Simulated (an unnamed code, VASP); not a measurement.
# Cross-check of MnS (Rambergite) between VASP and the unnamed code, part 2 of 2

Wanted: the spread between two codes on one cell, functional and k mesh. The cell is taken from a series of VASP runs on this material, whose earlier steps may have relaxed, scaled or displaced it; both programs get it as it stands.

VASP 6.6.1 and the unnamed code.

So far. Step 2 (VASP: single point, PBE, DFT+U): The run ends at a pressure of 3.03 GPa, with forces up to 0.24 eV/Å.

### 3. The unnamed code: single point, PBE, DFT+U

Level of this step: the unnamed code beside VASP: Kohn-Sham DFT, plane waves, PBE, DFT+U (unnamed code).

The unnamed code runs on its default PAW (the set named soft_2) files.

The same cell, functional, mesh and smearing now go to the unnamed code, which takes its cutoff from its data sets.

Contents of input.yaml:

```yaml
crystal:
  lattice:
    - [3.976, 0.0, 0.0]
    - [-3.976, 6.8866340108, 0.0]
    - [0.0, 0.0, 6.432]
  atoms:
    - { symbol: Mn, position: [0.3333333333, 0.3333333334, 0.0], spin: 4.5 }
    - { symbol: Mn, position: [0.3333333333, 0.8333333333, 0.0], spin: -4.5 }
    - { symbol: Mn, position: [0.6666666667, 0.1666666666, 0.5], spin: -4.5 }
    - { symbol: Mn, position: [0.6666666667, 0.6666666666, 0.5], spin: 4.5 }
    - { symbol: S, position: [0.3333333333, 0.3333333334, 0.385] }
    - { symbol: S, position: [0.3333333333, 0.8333333333, 0.385] }
    - { symbol: S, position: [0.6666666667, 0.1666666666, 0.885] }
    - { symbol: S, position: [0.6666666667, 0.6666666666, 0.885] }
hamiltonian:
  xc: pbe
  pseudopotentials: { kind: paw }
  hubbard: { sites: [{ species: Mn, l: d, u_eff: 4.0 }] }
magnetization:
  spin_polarized: true
kpoints:
  mp_grid: { grid: [10, 5, 6] }
scf:
  occupations: { method: fermi_dirac, width: 0.1 }
  n_extra_bands: 17
output:
  forces: true
  stress: true
  eigenvalues: true
```

Command:

```console
$ dft run input.yaml --threads 4 --pin off --max-ram 9216MiB --backend cpu --events-out ev --progress --plain --runs-dir out
```

Numbers of over 12 decimals in the logs are rounded to 6 here.

Log:

```text
Mn: projections on atomic orbitals take those of the free atom [Ne] 3s2 3p6 3d5 4s2, of charge +0.00 (hamiltonian.pseudopotentials.projection_atoms); the dataset's partial waves leave at most 9.0e-7 of an orbital's norm unspanned inside its sphere
S: projections on atomic orbitals take those of the free atom [Ne] 3s2 3p4, of charge +0.00 (hamiltonian.pseudopotentials.projection_atoms); the dataset's partial waves leave at most 1.6e-7 of an orbital's norm unspanned inside its sphere
scf.n_extra_bands = 17 over 42 filled bands (N_el = 84.0): the run solves 59 bands
Engine: dft, x86_64-unknown-linux-gnu
Pseudopotentials: kind: paw
Pseudopotential: Mn, paw, valence charge 15, recommended cutoff 420 eV (normal), Mn.paw
Pseudopotential: S, paw, valence charge 6, recommended cutoff 420 eV (normal), S.paw
Functional definition: PBE
  parameter kappa = 0.804
  parameter beta = 0.066725
  exchange = pbe_x(kappa = kappa, mu = beta*pi^2/3)
  correlation = pbe_c(beta = beta)
Crystal: 8 atoms, lattice volume = 176.116 Å³
Basis set: ecut = 420 eV, 3479 PW (Γ), exchange–correlation on 54×108×90 points (8 copies of the dense FFT grid, shifted against one another)
Bands: 59, of which v1, the nominal top of the filled ones, is band 42 counted from 1 (41 counted from 0)
Symmetry: 4 space group operations
Space group: Pmc21 (ITA 26), of the structure as read, at distance tolerance 5.6e-5 Å
Magnetic group: BNS 26.76 (UNI 174), of the structure as read, at distance tolerance 5.6e-5 Å
k-points: 72 of 300 (time reversal used)
Non-local potential: Mn, projectors of the file, l = 0: 3, l = 1: 2, l = 2: 3, l = 3: 1
Non-local potential: S, projectors of the file, l = 0: 2, l = 1: 2, l = 2: 2
PAW form: soft (Blöchl's): semilocal exchange-correlation on the pseudo side does not see the compensation charge
PAW one-centre angular grid: Mn, 590 points (default); XC on 64 Gauss nodes
PAW one-centre angular grid: S, 110 points (default); XC on 64 Gauss nodes
Initial density: superposition of atomic densities (chi_scale 0.1, normalization cell, long waves kept (reshape's long-wave potential 0.00 eV rms))
Starting moments: Σ|m| = 18 μB on 4 of 8 sites
Starting magnetic order: antiferromagnet; a translation exchanges its spin sublattices: spin-degenerate at every k-point
Initial wavefunctions: pseudopotential atomic-orbital guess
Functional: x = pbe(κ = 0.804, μ = 0.219515), c = pbe(β = 0.066725)
WARN: the translation (0, 0.5, 0) carries every atom to within crystal.symmetry.tolerance of an atom of its element with the starting moment reversed, but both spin channels are solved: site 0 translated lies 7.07e-11 (fractional; 3.44e-10 Å) from site 1 (counted from 0 in this solve's list of atoms, which can differ from the deck's where the deck declares a space group, asks for a supercell or sets defects), and one [...]
SCF iter   1: F=—  HF=-19205.543846 eV  |F-HF|=—  |Δ(HF+E_count)|=         —  Δρ=4.30e-2 (↑4.30e-2 ↓4.30e-2)  dr2=9.51e0  dr2_m=5.47e-1  M=-0.000 μB ∫|m|=18.514 μB  β_m=1.00  ethr=3.10e-3  ⟨swp⟩=6.5  Hψ=31360  notcnv=0  defer=97
preconditioner: auto → Resta (q_TF=auto, 2.412 Å⁻¹)  ε∞=6.2  [insulator: Δε(μ)=2.218 eV  Ē_g=8.812 eV  σ=0.100 eV  W_gap=1.00  n_scr=38 (ndim 8)  ℏωp=20.2 eV  f_vac=0.005  D(μ)=0.00/eV (n_scr^D=0)  ε∞_Penn≈6.2]
spin=Collinear: Resta preconditioning applied to the charge; magnetization (m = ρ↑ − ρ↓) channel mixes plain (no charge-response kernel on spin).
SCF iter   2: F=—  HF=-19204.777080 eV  |F-HF|=—  |Δ(HF+E_count)|=   7.67e-1  Δρ=1.69e-2 (↑1.69e-2 ↓1.69e-2)  dr2=1.93e0  dr2_m=8.07e-2  M=0.000 μB ∫|m|=18.995 μB  β_m=1.00  ethr=3.10e-3  ⟨swp⟩=3.0  Hψ=19043  notcnv=0  defer=344
SCF iter   3: F=—  HF=-19204.727317 eV  |F-HF|=—  |Δ(HF+E_count)|=   4.98e-2  Δρ=7.56e-3 (↑7.56e-3 ↓7.56e-3)  dr2=4.88e-1  dr2_m=8.46e-3  M=0.000 μB ∫|m|=19.176 μB  β_m=1.00  ethr=2.30e-3  ⟨swp⟩=3.0  Hψ=14627  notcnv=0  defer=344
SCF iter   4: F=—  HF=-19204.852192 eV  |F-HF|=—  |Δ(HF+E_count)|=   1.25e-1  Δρ=3.33e-3 (↑3.33e-3 ↓3.33e-3)  dr2=4.65e-2  dr2_m=2.70e-3  M=0.000 μB ∫|m|=19.273 μB  β_m=1.00  ethr=5.81e-4  ⟨swp⟩=2.1  Hψ=14750  notcnv=0  defer=492
SCF iter   5: F=—  HF=-19204.964204 eV  |F-HF|=—  |Δ(HF+E_count)|=   1.12e-1  Δρ=1.53e-3 (↑1.53e-3 ↓1.53e-3)  dr2=1.10e-2  dr2_m=3.86e-4  M=0.000 μB ∫|m|=19.298 μB  β_m=1.00  ethr=5.53e-5  ⟨swp⟩=2.0  Hψ=13113  notcnv=0  defer=492
SCF iter   6: F=—  HF=-19205.008297 eV  |F-HF|=—  |Δ(HF+E_count)|=   4.41e-2  Δρ=7.59e-4 (↑7.59e-4 ↓7.59e-4)  dr2=1.91e-3  dr2_m=7.42e-5  M=0.000 μB ∫|m|=19.304 μB  β_m=1.00  ethr=1.31e-5  ⟨swp⟩=2.0  Hψ=11390  notcnv=0  defer=492
SCF iter   7: F=—  HF=-19205.029952 eV  |F-HF|=—  |Δ(HF+E_count)|=   2.17e-2  Δρ=2.83e-4 (↑2.83e-4 ↓2.83e-4)  dr2=3.93e-4  dr2_m=2.93e-5  M=-0.000 μB ∫|m|=19.307 μB  β_m=0.30  ethr=2.27e-6  ⟨swp⟩=2.0  Hψ=15264  notcnv=0  defer=492
Mixer restart at iter 7: flushing history
spin-set hold released at iteration 7 (site moments contracting): the magnetisation degrees of freedom join the quasi-Newton model from the next iteration; the mixer history was flushed
SCF iter   8: F=—  HF=-19205.039692 eV  |F-HF|=—  |Δ(HF+E_count)|=   9.74e-3  Δρ=2.11e-4 (↑2.11e-4 ↓2.11e-4)  dr2=2.26e-4  dr2_m=5.21e-6  M=-0.000 μB ∫|m|=19.306 μB  β_m=0.64  ethr=4.68e-7  ⟨swp⟩=2.0  Hψ=13764  notcnv=0  defer=492
SCF iter   9: F=—  HF=-19205.049665 eV  |F-HF|=—  |Δ(HF+E_count)|=   9.97e-3  Δρ=2.58e-4 (↑2.58e-4 ↓2.58e-4)  dr2=2.13e-4  dr2_m=2.95e-5  M=-0.000 μB ∫|m|=19.307 μB  β_m=0.55  ethr=2.70e-7  ⟨swp⟩=2.0  Hψ=14052  notcnv=0  defer=492
SCF iter  10: F=—  HF=-19205.049611 eV  |F-HF|=—  |Δ(HF+E_count)|=   5.43e-5  Δρ=4.23e-5 (↑4.23e-5 ↓4.23e-5)  dr2=1.40e-5  dr2_m=1.03e-6  M=-0.000 μB ∫|m|=19.307 μB  β_m=0.78  ethr=2.54e-7  ⟨swp⟩=2.0  Hψ=13476  notcnv=0  defer=492
SCF iter  11: F=—  HF=-19205.049642 eV  |F-HF|=—  |Δ(HF+E_count)|=   3.14e-5  Δρ=2.30e-5 (↑2.30e-5 ↓2.30e-5)  dr2=5.00e-6  dr2_m=1.18e-7  M=-0.000 μB ∫|m|=19.307 μB  β_m=0.89  ethr=1.67e-8  ⟨swp⟩=2.0  Hψ=11940  notcnv=0  defer=492
SCF iter  12: F=—  HF=-19205.049656 eV  |F-HF|=—  |Δ(HF+E_count)|=   1.39e-5  Δρ=5.79e-6 (↑5.79e-6 ↓5.79e-6)  dr2=3.50e-7  dr2_m=1.06e-8  M=0.000 μB ∫|m|=19.307 μB  β_m=0.94  ethr=5.96e-9  ⟨swp⟩=2.0  Hψ=11748  notcnv=0  defer=492
SCF iter  13: F=-19205.049657 eV  HF=-19205.049657 eV  |F-HF|=3.21e-8  |Δ(HF+E_count)|=   7.66e-7  Δρ=3.22e-6 (↑3.22e-6 ↓3.21e-6)  dr2=4.63e-8  dr2_m=2.39e-9  M=0.000 μB ∫|m|=19.307 μB  ethr=1.19e-10  ⟨swp⟩=11.1  Hψ=36815  notcnv=0
SCF 1 converged in 13 iterations: F = -19205.049657 eV  dr2 = 4.63e-8
  greatest PAW one-centre occupation: 1.003 electrons in one spin orbital (limit 2), on the Mn atom at site 2 (counted from 0), in its partial waves of l = 1
SCF converged after 13 iterations
Magnetization: 0.0000 μB (42.0000 up, 42.0000 down)
Absolute magnetization: 19.3067 μB (∫|ρ↑−ρ↓|, with the PAW one-centre terms)
Spin contamination: 9.8764 ħ² per cell (⟨S²⟩ above its minimum at these occupations)
Per-site moments (μB) at R_I (Å): [(4.275636, 0.994857), (-4.275636, 0.994857), (-4.275636, 0.994857), (4.275636, 0.994857), (0.000178971, 0.994857), (-0.000178959, 0.994857), (-0.000178959, 0.994857), (0.000178971, 0.994857)]
Free energy (F): -19205.049657 eV
Harris-Foulkes:  -19205.049657 eV  (|F-HF|=3.21e-8)
Internal energy: -19205.049657 eV  (E = F + TS)
E sigma→0 (E₀):  -19205.049657 eV
Entropy (-TS):   -0.000000 eV (-0.000 meV/atom)
Fermi energy:    7.625769 eV
--- Per-component energies (eV) ---
  E_band       = -1476.761533
  E_kinetic    = 1619.124242
  E_local      = -11202.900618  (includes V_loc(G=0)·N_el)
  E_nonlocal   = 1120.736593
  E_hartree    = 4593.853463
  E_xc         = -832.306289
  E_vxc        = -916.815900  (∫ρ·V_xc dr)
  E_hubbard    = 2.598019  (on-site DFT+U / exact-exchange correction)
  E_vhub       = -37.000068  (the Hubbard potential's part of the band-sum identity)
  E_paw        = -7625.098661  (= ΣΔE_a)
  E_vpaw       = -1247.585021  (= ΣTr[D̂ρ^β])
  E_aug_tail   = -0.000031  (compensation charges beyond the density's cutoff)
  E_ewald      = -6881.056374
  E_smearing   = -0.000000  (= −TS)
  E_closure    = 0.000000  (closes the sum)
  Σ components = -19205.049657   (vs F -19205.049657, Δ=0.00e0)
--- Forces (eV/Å), atoms counted from 1 ---
  atom   1  Mn     0.00000000     0.00306428     0.25432902
  atom   2  Mn     0.00000000     0.00306427     0.25432904
  atom   3  Mn     0.00000000    -0.00306427     0.25432904
  atom   4  Mn     0.00000000    -0.00306428     0.25432902
  atom   5  S     -0.00000000     0.03041641    -0.25433967
  atom   6  S     -0.00000000     0.03041643    -0.25433968
  atom   7  S     -0.00000000    -0.03041643    -0.25433968
  atom   8  S     -0.00000000    -0.03041641    -0.25433967
  max |Σ_I F_I| component: 4.26e-5 eV/Å
--- Stress (GPa, compression-positive) ---
        4.202601       0.000000       0.000000
        0.000000       3.586829       0.000000
        0.000000       0.000000       1.902415
  P = ⅓ Tr σ = 3.2306 GPa (32.306 kbar)
--- Band table (eV; the first three rows and the last of 144) ---
  k-point 0 ↑: bands = [... 38 lower, 5.7824, 5.8745, 5.9256, 6.0138, 8.9489, 9.3721, 9.8976, 10.0481, ... 13 higher]
  k-point 1 ↑: bands = [... 38 lower, 5.7151, 5.7582, 5.9182, 6.0002, 9.2092, 9.4215, 9.9473, 10.0713, ... 13 higher]
  k-point 2 ↑: bands = [... 38 lower, 5.6645, 5.7306, 5.9120, 5.9658, 9.5420, 9.6838, 10.0035, 10.1249, ... 13 higher]
  k-point 71 ↓: bands = [... 38 lower, 4.7792, 4.7792, 5.4581, 5.4581, 9.4967, 9.4967, 9.7776, 9.7776, ... 13 higher]
Occupation matrices written to <dir>
```

Run time: 34 s. Hardware: 4 threads of Intel Xeon Platinum 8488C (Sapphire Rapids), shared host; peak memory 1.5 GiB; 2.2 min of CPU time.

The run ends at a pressure of 3.23 GPa, with forces up to 0.26 eV/Å.

### 4. Differences

Known differences besides the potentials themselves: U acts on the PAW sphere in VASP and on atomic orbitals in the unnamed code, so only states and trends compare; the data sets hold 84 valence electrons in the unnamed code (default PAW (the set named soft_2) files) and 76 in VASP; the cutoff is 420 eV in the unnamed code and 350 eV in VASP; site moments are counted in spheres of each program's own size. Total energies have different zeros and are not compared.

The two programs side by side:

```csv
quantity,unnamed code,VASP,difference
pressure (GPa),3.23,3.03,+0.20
gap on the k mesh (eV),2.853,2.827,+0.027
moment on Mn1 (μB),4.28,4.49,-0.21
moment on Mn2 (μB),-4.28,-4.49,+0.21
moment on Mn3 (μB),-4.28,-4.49,+0.21
moment on Mn4 (μB),4.28,4.49,-0.21
```

Forces (eV/Å; atoms numbered as in POSCAR):

| atom | unnamed code x, y, z | VASP x, y, z |
| --- | --- | --- |
| Mn1 | 0.000, 0.003, 0.254 | 0.000, 0.008, 0.239 |
| Mn2 | 0.000, 0.003, 0.254 | 0.000, 0.008, 0.239 |
| Mn3 | 0.000, -0.003, 0.254 | 0.000, -0.008, 0.239 |
| Mn4 | 0.000, -0.003, 0.254 | 0.000, -0.008, 0.239 |
| S5 | 0.000, 0.030, -0.254 | 0.000, 0.032, -0.239 |
| S6 | 0.000, 0.030, -0.254 | 0.000, 0.032, -0.239 |
| S7 | 0.000, -0.030, -0.254 | 0.000, -0.032, -0.239 |
| S8 | 0.000, -0.030, -0.254 | 0.000, -0.032, -0.239 |

The forces differ by 8.8 meV/Å r.m.s., which is 6.4 % of the r.m.s. force of 0.14 eV/Å (both taken over all components). A gap on the mesh is an upper bound, since the band edges may lie between its points.

### 5. Results

* r.m.s. force difference (single point, PBE, DFT+U): 8.8 meV/Å

In words: The r.m.s. force difference is 8.8 meV/Å (single point, PBE, DFT+U). How closely two codes agree says nothing of how well the functional describes the real material.

[Lines on the potential files, build, host, timing and source positions are cut from VASP's logs without a mark.]

[Logs are printed without paths, hosts, clocks, repeated set-up lines and the standing remarks that a program may print on its own settings, such as how far it seeks lower states.]

[Hosts, paths, dates, database ids (printed as entryN), source tags and the programs' standing remarks are cut or masked in the printed files.]
